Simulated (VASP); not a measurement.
# BaMg2Sb2 (P-3m1) in VASP: notebook

Runs on BaMg2Sb2. Level: r2SCAN. Tasks: relaxation of cell and atoms, single point.

All numbers are computed with VASP 6.6.1; they aren't measurements. Logs are shortened: lines on timing, memory, paths and dates and some standing lists are left out, and cuts for length are marked.

## (1) The cell of the first run

The structure is trigonal, space group P-3m1 (No. 164). The conventional cell has a = 4.770 Å, b = 4.770 Å, c = 8.100 Å, α = 90.00°, β = 90.00°, γ = 120.00°. Ba (site symmetry -3m) has 6 Sb at 3.51 Å and 6 Mg at 4.10 Å and 6 Ba at 4.77 Å within 4.8 Å. Mg (site symmetry 3m) has 4 Sb at 2.89 Å and 3 Mg at 3.42 Å within 3.8 Å. Within 3.8 Å of Sb (site symmetry 3m) lie 4 Mg at 2.89 Å and 3 Ba at 3.51 Å.

## (2) Relaxation of cell and atoms, r2SCAN

POSCAR

```
BaMg2Sb2
1.0
    4.7699994908      0.0000000000      0.0000000000
   -2.3849997454      4.1309407350      0.0000000000
    0.0000000000      0.0000000000      8.1000000000
Ba Mg Sb
1 2 2
Direct
    0.0000000000      0.0000000000      0.0000000000
    0.3333333333      0.6666666667      0.6247000000
    0.6666666667      0.3333333333      0.3753000000
    0.3333333333      0.6666666667      0.2680000000
    0.6666666667      0.3333333333      0.7320000000
```

INCAR.step1

```
ALGO = Normal
EDIFF = 1E-4
ENCUT = 600
GGA = PE
ISMEAR = 0
LASPH = T
LCHARG = F
LREAL = F
LWAVE = T
NELM = 60
PREC = Accurate
SIGMA = 0.02
```

INCAR.step2

```
ALGO = Normal
EDIFF = 1E-6
EDIFFG = -0.005
ENCUT = 600
IBRION = 2
ISIF = 3
ISMEAR = 0
ISTART = 1
LASPH = T
LCHARG = F
LMIXTAU = T
LREAL = F
LWAVE = F
METAGGA = R2SCAN
NELM = 60
NSW = 100
PREC = Accurate
SIGMA = 0.02
```

KPOINTS

```
k-points
0
Gamma
  6 6 4
```

Potentials or basis: VASP PAW PBE potentials, release 64 (Ba_sv, Mg, Sb).

The run is started by

```console
$ cat potpaw_PBE.64/Ba_sv/POTCAR potpaw_PBE.64/Mg/POTCAR potpaw_PBE.64/Sb/POTCAR > POTCAR
$ cp INCAR.step1 INCAR
$ mpirun -np 1 vasp_std > vasp.out
$ cp INCAR.step2 INCAR
$ mpirun -np 1 vasp_std > vasp.out
```

OUTCAR:

```text
EDIFF = 1E-6
   EDIFFG = -0.005
   ENCUT = 600
   IBRION = 2
   ISIF = 3
   ISMEAR = 0
   ISTART = 1
   LASPH = T
   LREAL = F
   METAGGA = R2SCAN
   NELM = 60
   NSW = 100
   PREC = Accurate

 ion  position               nearest neighbor table
   1  0.000  0.000  0.000-   4 3.51   5 3.51   4 3.51   5 3.51   5 3.51   4 3.51   2 4.10   3 4.10
                             2 4.10   3 4.10   2 4.10   3 4.10
   2  0.333  0.667  0.625-   5 2.89   5 2.89   5 2.89   4 2.89   3 3.42   3 3.42   3 3.42   1 4.10
                             1 4.10   1 4.10
   3  0.667  0.333  0.375-   4 2.89   4 2.89   4 2.89   5 2.89   2 3.42   2 3.42   2 3.42   1 4.10
                             1 4.10   1 4.10
   4  0.333  0.667  0.268-   3 2.89   3 2.89   3 2.89   2 2.89   1 3.51   1 3.51   1 3.51
   5  0.667  0.333  0.732-   2 2.89   2 2.89   2 2.89   3 2.89   1 3.51   1 3.51   1 3.51

  LATTYP: Found a hexagonal cell.
 ALAT       =     4.7699994908
 C/A-ratio  =     1.6981133888

  Lattice vectors:

 A1 = (   4.7699994908,   0.0000000000,   0.0000000000)
 A2 = (  -2.3849997454,   4.1309407350,   0.0000000000)
 A3 = (   0.0000000000,   0.0000000000,   8.1000000000)

Analysis of symmetry for initial positions (statically):
=====================================================================
 Subroutine PRICEL returns:
 Original cell was already a primitive cell.

 Routine SETGRP: Setting up the symmetry group for a
 hexagonal supercell.

 Subroutine GETGRP returns: Found 12 space group operations
 (whereof 12 operations were pure point group operations)
 out of a pool of 24 trial point group operations.

The static configuration has the point symmetry D_3d.

Analysis of symmetry for dynamics (positions and initial velocities):
=====================================================================
 Subroutine PRICEL returns:
 Original cell was already a primitive cell.

 Routine SETGRP: Setting up the symmetry group for a
 hexagonal supercell.

 Subroutine GETGRP returns: Found 12 space group operations
 (whereof 12 operations were pure point group operations)
 out of a pool of 24 trial point group operations.

The dynamic configuration has the point symmetry D_3d.

 Subroutine INISYM returns: Found 12 space group operations
 (whereof 12 operations are pure point group operations),
 and found     1 'primitive' translations

----------------------------------------------------------------------------------------

                                     Primitive cell

  volume of cell :     159.6071

  direct lattice vectors                    reciprocal lattice vectors
     4.769999491  0.000000000  0.000000000     0.209643628  0.121037805  0.000000000
    -2.384999745  4.130940735  0.000000000     0.000000000  0.242075610  0.000000000
     0.000000000  0.000000000  8.100000000     0.000000000  0.000000000  0.123456790

  length of vectors
     4.769999491  4.769999491  8.100000000     0.242075610  0.242075610  0.123456790

  position of ions in fractional coordinates (direct lattice)
     0.000000000  0.000000000  0.000000000
     0.333333333  0.666666667  0.624700000
     0.666666667  0.333333333  0.375300000
     0.333333333  0.666666667  0.268000000
     0.666666667  0.333333333  0.732000000

  ion indices of the primitive-cell ions
   primitive index   ion index
                 1           1
                 2           2
                 3           3
                 4           4
                 5           5

----------------------------------------------------------------------------------------

 KPOINTS: k-points

Automatic generation of k-mesh.
 Grid dimensions read from file:
 generate k-points for:    6    6    4

 Generating k-lattice:

  Cartesian coordinates                     Fractional coordinates (reciprocal lattice)
     0.034940605  0.020172968  0.000000000     0.166666667  0.000000000  0.000000000
     0.000000000  0.040345935  0.000000000     0.000000000  0.166666667  0.000000000
     0.000000000  0.000000000  0.030864198     0.000000000  0.000000000  0.250000000

  Length of vectors
     0.040345935  0.040345935  0.030864198

  Shift w.r.t. Gamma in fractional coordinates (k-lattice)
     0.000000000  0.000000000  0.000000000

 Subroutine IBZKPT returns following result:
 ===========================================

 Found     24 irreducible k-points:

 Following reciprocal coordinates:
            Coordinates               Weight
  0.000000  0.000000  0.000000      1.000000
  0.166667 -0.000000  0.000000      6.000000
  0.333333 -0.000000  0.000000      6.000000
  0.500000  0.000000  0.000000      3.000000
  0.166667  0.166667  0.000000      6.000000
  0.333333  0.166667  0.000000     12.000000
[... 16 lines left out ...]
  0.333333  0.166667  0.500000     12.000000
  0.333333  0.333333  0.500000      2.000000
   k-points           NKPTS =     24   k-points in BZ     NKDIM =     24   number of bands    NBANDS=     16
   number of dos      NEDOS =    301   number of ions     NIONS =      5
   total plane-waves  NPLWV = 112000
   dimension x,y,z NGX =    40 NGY =   40 NGZ =   70
   dimension x,y,z NGXF=    80 NGYF=   80 NGZF=  140
   ions per type =               1   2   2
   NGX,Y,Z   is equivalent  to a cutoff of  13.94, 13.94, 14.37 a.u.
   NGXF,Y,Z  is equivalent  to a cutoff of  27.88, 27.88, 28.73 a.u.
 SYSTEM =  unknown system
   PREC   = accura    normal or accurate (medium, high low for compatibility)
   ISTART =      1    job   : 0-new  1-cont  2-samecut
   ICHARG =      0    charge: 1-file 2-atom 10-const
   ISPIN  =      1    spin polarized calculation?
   LNONCOLLINEAR =      F non collinear calculations
   LSORBIT =      F    spin-orbit coupling
   LASPH  =      T    aspherical Exc in radial PAW
   ENCUT  =  600.0 eV  44.10 Ry    6.64 a.u.   9.53  9.53 16.18*2*pi/ulx,y,z
   NELM   =     60;   NELMIN=  2; NELMDL=  0     # of ELM steps
   EDIFF  = 0.1E-05   stopping-criterion for ELM
   LREAL  =      F    real-space projection
   EDIFFG = -.5E-02   stopping-criterion for IOM
   NSW    =    100    number of steps for IOM
   IBRION =      2    ionic relax: 0-MD 1-quasi-New 2-CG
   NFREE  =      1    steps in history (QN), initial steepest desc. (CG)
   ISIF   =      3    stress and relaxation
   ISYM   =      2    0-nonsym 1-usesym 2-fastsym
   POTIM  = 0.5000    time-step for ionic-motion
   TEBEG  =    0.0;   TEEND  =   0.0 temperature during run
   PSTRESS=    0.0 pullay stress
   NELECT =      24.0000    total number of electrons
   NUPDOWN=      -1.0000    fix difference up-down
   EMIN   =  10.00;   EMAX   =-10.00  energy-range for DOS
   EFERMI =   0.00;   METHOD = LEGACY
   ISMEAR =     0;   SIGMA  =   0.02  broadening in eV -4-tet -1-fermi 0-gaus
   EFERMI_NEDOS =   21; number of points for ismear=-14 and -15
   IALGO  =     38    algorithm
   IMIX   =      4    mixing-type and parameters
     AMIX     =   0.40;   BMIX     =  1.00
     AMIX_MAG =   1.60;   BMIX_MAG =  1.00
  volume/ion in A,a.u.               =      31.92       215.42
  Fermi-wavevector in a.u.,A,eV,Ry     =   0.870552  1.645104 10.311310  0.757860
  Thomas-Fermi vector in A             =   1.989533
   LORBIT       =      0    0 simple, 1 ext, 2 COOP (PROOUT), +10 PAW based schemes
   METAGGA = R2SCAN    functional components
   LHFCALC =     F    Hartree Fock is set to
   AEXX    =    0.0000 exact exchange contribution
   IVDW    =     0    specifies the selected vdW correction
   LEPSILON=     F    determine dielectric tensor
   LRPA    =     F    only Hartree local field effects (RPA)
 conjugate gradient relaxation of ions
 non-spin polarized calculation
 Gauss-broadening in eV      SIGMA  =   0.02
  energy-cutoff  :      600.00
  volume of cell :      159.61
 maximum number of plane-waves:      5396
 NGX is ok and might be reduce to    40
   NGX = 19   NGY = 19   NGZ = 33

--------------------------------------- Ionic step        1  -------------------------------------------

 number of electron      24.0000000 magnetization

 Free energy of the ion-electron system (eV)
  ---------------------------------------------------
  ext. energy  EPLUGINS =         0.00000000
  ---------------------------------------------------
  free energy    TOTEN  =       -90.84142385 eV

  energy without entropy =      -90.84142385  energy(sigma->0) =      -90.84142385

------------------------ aborting loop because EDIFF is reached ----------------------------------------

  FORCE on cell =-STRESS in cart. coord.  units (eV):
  Direction    XX          YY          ZZ          XY          YZ          ZX
  --------------------------------------------------------------------------------------
  -------------------------------------------------------------------------------------
  Total        0.9044857      0.9044857      1.1713848      0.0000000      0.0000000      0.0000000
  in kB        9.0794591      9.0794591     11.7586603      0.0000000      0.0000000      0.0000000
  external PRESSURE =       9.9725262 kB  Pullay stress =       0.0000000 kB
[... 98 lines left out ...]
  FREE ENERGIE OF THE ION-ELECTRON SYSTEM (eV)
  ---------------------------------------------------
  free  energy   TOTEN  =       -90.8536863973 eV

  energy  without entropy=      -90.8536863973  energy(sigma->0) =      -90.85368640

[... ionic steps 4 to 10 ...]

--------------------------------------- Ionic step       11  -------------------------------------------

 number of electron      24.0000000 magnetization

------------------------ aborting loop because EDIFF is reached ----------------------------------------

  FORCE on cell =-STRESS in cart. coord.  units (eV):
  Direction    XX          YY          ZZ          XY          YZ          ZX
  --------------------------------------------------------------------------------------
  -------------------------------------------------------------------------------------
  Total        0.0126068      0.0126068     -0.0062998      0.0000000      0.0000000     -0.0000000
  in kB        0.1234570      0.1234570     -0.0616926      0.0000000      0.0000000     -0.0000000
  external PRESSURE =       0.0617405 kB  Pullay stress =       0.0000000 kB
[... 63 lines left out ...]
  energy  without entropy=      -90.8560073977  energy(sigma->0) =      -90.85600740

--------------------------------------- Ionic step       13  -------------------------------------------

 number of electron      24.0000000 magnetization

 Free energy of the ion-electron system (eV)
  ---------------------------------------------------
  ext. energy  EPLUGINS =         0.00000000
  ---------------------------------------------------
  free energy    TOTEN  =       -90.85601866 eV

  energy without entropy =      -90.85601866  energy(sigma->0) =      -90.85601866

 E-fermi :   3.2396     XC(G=0):  -8.8302

 val. band max:        3.1344010535   @ k =   0.0000   0.0000   0.0000
 cond. band min:       4.2751641176   @ k =   0.5000   0.0000   0.0000
 fundamental gap:      1.1407630641
 Fermi energy:         3.2395811877

 k-point     1 :       0.0000    0.0000    0.0000
  band No.  band energies     occupation
      1     -25.5695      2.00000
      2     -10.4855      2.00000
      3     -10.2972      2.00000
      4     -10.2972      2.00000
      5      -6.3483      2.00000
      6      -5.3251      2.00000
[... 8 lines left out ...]
     15       5.6914      0.00000
     16       6.1825      0.00000
[... 467 lines left out ...]
  FREE ENERGIE OF THE ION-ELECTRON SYSTEM (eV)
  ---------------------------------------------------
  free  energy   TOTEN  =       -90.8560186599 eV

  energy  without entropy=      -90.8560186599  energy(sigma->0) =      -90.85601866

 reached required accuracy - stopping structural energy minimisation
```

Wall time 18 min (1 thread of Intel Xeon 6975P-C (Granite Rapids), shared host); peak memory 0.43 GiB.

Results:

* Free energy: -90.8560 eV
* Relaxed volume: 32.72 Å³/atom
* Relaxed cell: a = 4.796 Å, b = 4.796 Å, c = 8.214 Å, α = 90.00°, β = 90.00°, γ = 120.00°
* Space group after relaxing (to 0.1 Å): P-3m1 (No. 164)
* Energy gained by relaxing: 2.9 meV/atom
* Ionic steps: 13
* Pressure after relaxing: 0.0 GPa
* Band gap on the k mesh: 1.14 eV (least direct gap 1.93 eV)

The path:
| step | energy change (eV) | largest force (eV/Å) | pressure (GPa) | volume (Å³) |
| --- | --- | --- | --- | --- |
| 1 | 0.0000 | 0.0669 | 1.00 | 159.61 |
| 2 | -0.0119 | 0.1019 | -0.21 | 164.24 |
| 3 | -0.0123 | 0.0969 | -0.03 | 163.51 |
| 4 | -0.0133 | 0.0669 | -0.02 | 163.54 |
| 5 | -0.0143 | 0.0196 | 0.00 | 163.59 |
| 6 | -0.0135 | 0.0852 | 0.03 | 163.69 |
| 7 | -0.0145 | 0.0110 | 0.01 | 163.62 |
| 8 | -0.0145 | 0.0144 | 0.01 | 163.62 |
| 9 | -0.0146 | 0.0107 | -0.01 | 163.69 |
| 10 | -0.0146 | 0.0108 | -0.01 | 163.70 |
| 11 | -0.0146 | 0.0068 | 0.01 | 163.61 |
| 12 | -0.0146 | 0.0041 | 0.02 | 163.55 |
| 13 | -0.0146 | 0.0004 | 0.00 | 163.62 |

Final structure:
```
Ba Mg Sb
1.0
     4.79609    0.00000    0.00000
    -2.39804    4.15354    0.00000
     0.00000    0.00000    8.21379
Ba Mg Sb
1 2 2
Cartesian
  0.0000 0.0000 0.0000
  0.0000 2.7690 5.1178
  2.3980 1.3845 3.0960
  0.0000 2.7690 2.2199
  2.3980 1.3845 5.9939
```

Caveat: the PAW data sets were made with another functional, which shifts forces and pressure a little; spin-orbit coupling is left out, which moves the levels of the heavy elements. A k mesh can miss the band edges.

## (3) Single point, r2SCAN

This run uses another cell than the first one, of 32.56 Å³/atom.

POSCAR

```
BaMg2Sb2
1.0
    4.7905746367      0.0000000000      0.0000000000
   -2.3952873183      4.1487593341      0.0000000000
    0.0000000000      0.0000000000      8.1912277703
Ba Mg Sb
1 2 2
Direct
    0.0000000000      0.0000000000      0.0000000000
    0.3333333333      0.6666666667      0.6232317793
    0.6666666667      0.3333333333      0.3767682207
    0.3333333333      0.6666666667      0.2693632001
    0.6666666667      0.3333333333      0.7306367999
```

INCAR.step1

```
SYSTEM = BaMg2Sb2
PREC = Accurate ; ENCUT = 660
ISMEAR = 0 ; SIGMA = 0.02
LREAL = .FALSE. ; LASPH = .TRUE.
NELM = 120 ; NBANDS = 20
GGA = PE ; ALGO = Normal
EDIFF = 1E-5 ; LWAVE = .TRUE.
LCHARG = .FALSE. ; GGA_COMPAT = .FALSE.
```

INCAR.step2

```
SYSTEM = BaMg2Sb2
PREC = Accurate ; ENCUT = 660
EDIFF = 1E-6 ; ISMEAR = 0
SIGMA = 0.02 ; LREAL = .FALSE.
LASPH = .TRUE. ; NELM = 120
ALGO = Normal ; ISIF = 2
LWAVE = .FALSE. ; LCHARG = .TRUE.
METAGGA = R2SCAN ; LMIXTAU = .TRUE.
LELF = .TRUE. ; LVHAR = .TRUE.
NBANDS = 20 ; ISTART = 1
GGA_COMPAT = .FALSE.
```

KPOINTS

```
regular mesh
0
G
  6 6 4
  0 0 0
```

Potentials or basis: VASP PAW PBE potentials, release 64 (Ba_sv, Mg, Sb).

The run is started by

```console
$ cat potpaw_PBE.64/Ba_sv/POTCAR potpaw_PBE.64/Mg/POTCAR potpaw_PBE.64/Sb/POTCAR > POTCAR
$ cp INCAR.step1 INCAR
$ mpirun -np 1 vasp_std > vasp.out
$ cp INCAR.step2 INCAR
$ mpirun -np 1 vasp_std > vasp.out
```

OUTCAR:

```text
SYSTEM = BaMg2Sb2
   PREC = Accurate
   ENCUT = 660
   EDIFF = 1E-6
   ISMEAR = 0
   LREAL = .FALSE.
   LASPH = .TRUE.
   NELM = 120
   ISIF = 2
   METAGGA = R2SCAN
   ISTART = 1

 ion  position               nearest neighbor table
   1  0.000  0.000  0.000-   4 3.54   5 3.54   4 3.54   5 3.54   5 3.54   4 3.54   2 4.14   3 4.14
                             2 4.14   3 4.14   2 4.14   3 4.14
   2  0.333  0.667  0.623-   4 2.90   5 2.90   5 2.90   5 2.90   3 3.42   3 3.42   3 3.42   1 4.14
                             1 4.14   1 4.14
   3  0.667  0.333  0.377-   5 2.90   4 2.90   4 2.90   4 2.90   2 3.42   2 3.42   2 3.42   1 4.14
                             1 4.14   1 4.14
   4  0.333  0.667  0.269-   2 2.90   3 2.90   3 2.90   3 2.90   1 3.54   1 3.54   1 3.54
[... 756 lines left out ...]
  Total        0.1792227      0.1792227      0.1988911      0.0000000      0.0000000     -0.0000000
  in kB        1.7637976      1.7637976      1.9573621      0.0000000      0.0000000     -0.0000000
  external PRESSURE =       1.8283191 kB  Pullay stress =       0.0000000 kB

 VOLUME and BASIS-vectors are now :
 -----------------------------------------------------------------------------
  energy-cutoff  :      660.00
  volume of cell :      162.80
      direct lattice vectors                 reciprocal lattice vectors
     4.790574637  0.000000000  0.000000000     0.208743225  0.120517957  0.000000000
    -2.395287318  4.148759334  0.000000000     0.000000000  0.241035914  0.000000000
     0.000000000  0.000000000  8.191227770     0.000000000  0.000000000  0.122081821

 POSITION                                       TOTAL-FORCE (eV/Angst)
 -----------------------------------------------------------------------------------
      0.00000      0.00000      0.00000        -0.000000      0.000000      0.000000
     -0.00000      2.76584      5.10503        -0.000000      0.000000     -0.004672
      2.39529      1.38292      3.08619         0.000000     -0.000000      0.004672
     -0.00000      2.76584      2.20642         0.000000     -0.000000      0.038282
      2.39529      1.38292      5.98481         0.000000      0.000000     -0.038282
 -----------------------------------------------------------------------------------
    total drift:                                0.000000     -0.000000     -0.000000

  FREE ENERGIE OF THE ION-ELECTRON SYSTEM (eV)
  ---------------------------------------------------
  free  energy   TOTEN  =       -90.8556935660 eV

  energy  without entropy=      -90.8556935660  energy(sigma->0) =      -90.85569357
```

OUTCAR.step1:

```text
SYSTEM = BaMg2Sb2
   PREC = Accurate
   ENCUT = 660
   ISMEAR = 0
   LREAL = .FALSE.
   LASPH = .TRUE.
   NELM = 120
[... 784 lines left out ...]
      2.39529      1.38292      3.08619        -0.000000      0.000000     -0.019808
     -0.00000      2.76584      2.20642         0.000000      0.000000     -0.079395
      2.39529      1.38292      5.98481        -0.000000      0.000000      0.079395
 -----------------------------------------------------------------------------------
    total drift:                                0.000000     -0.000000     -0.000000

  FREE ENERGIE OF THE ION-ELECTRON SYSTEM (eV)
  ---------------------------------------------------
  free  energy   TOTEN  =       -17.0516423928 eV

  energy  without entropy=      -17.0516423928  energy(sigma->0) =      -17.05164239
```

Wall time 3.3 min (1 thread of Intel Xeon 6975P-C (Granite Rapids), shared host); peak memory 0.45 GiB.

What came out:

```yaml
Free_energy: -90.8557 eV
Pressure: 0.2 GPa
Largest_force: 0.038 eV/Å
Band_gap_on_the_k_mesh: 1.14 eV (least direct gap 1.93 eV)
```

Forces in eV/Å, atoms in the order of the input:
```
Ba   0.000  0.000  0.000
Mg   0.000  0.000 -0.005
Mg   0.000  0.000  0.005
Sb   0.000  0.000  0.038
Sb   0.000  0.000 -0.038
```

Levels at points of the mesh, in eV from the valence-band top:
```tsv
k point	band 10	band 11	band 12	band 13	band 14	band 15
(0.00, 0.00, 0.00)	-0.08	0.00	0.00	1.96	2.02	2.57
(0.50, 0.00, 0.00)	-1.53	-1.36	-1.02	1.14	3.09	3.44
(0.00, 0.00, 0.50)	-0.61	-0.55	-0.55	1.87	2.80	2.83
(0.50, 0.00, 0.50)	-1.66	-0.64	-0.57	1.36	2.09	3.07
```

Caveat: the PAW data sets were made with another functional, which shifts forces and pressure a little; spin-orbit coupling is left out, which moves the levels of the heavy elements.

(Continued in part 2 of 2.)

The gap in the log of VASP goes by the Fermi energy; the results here count the filled bands.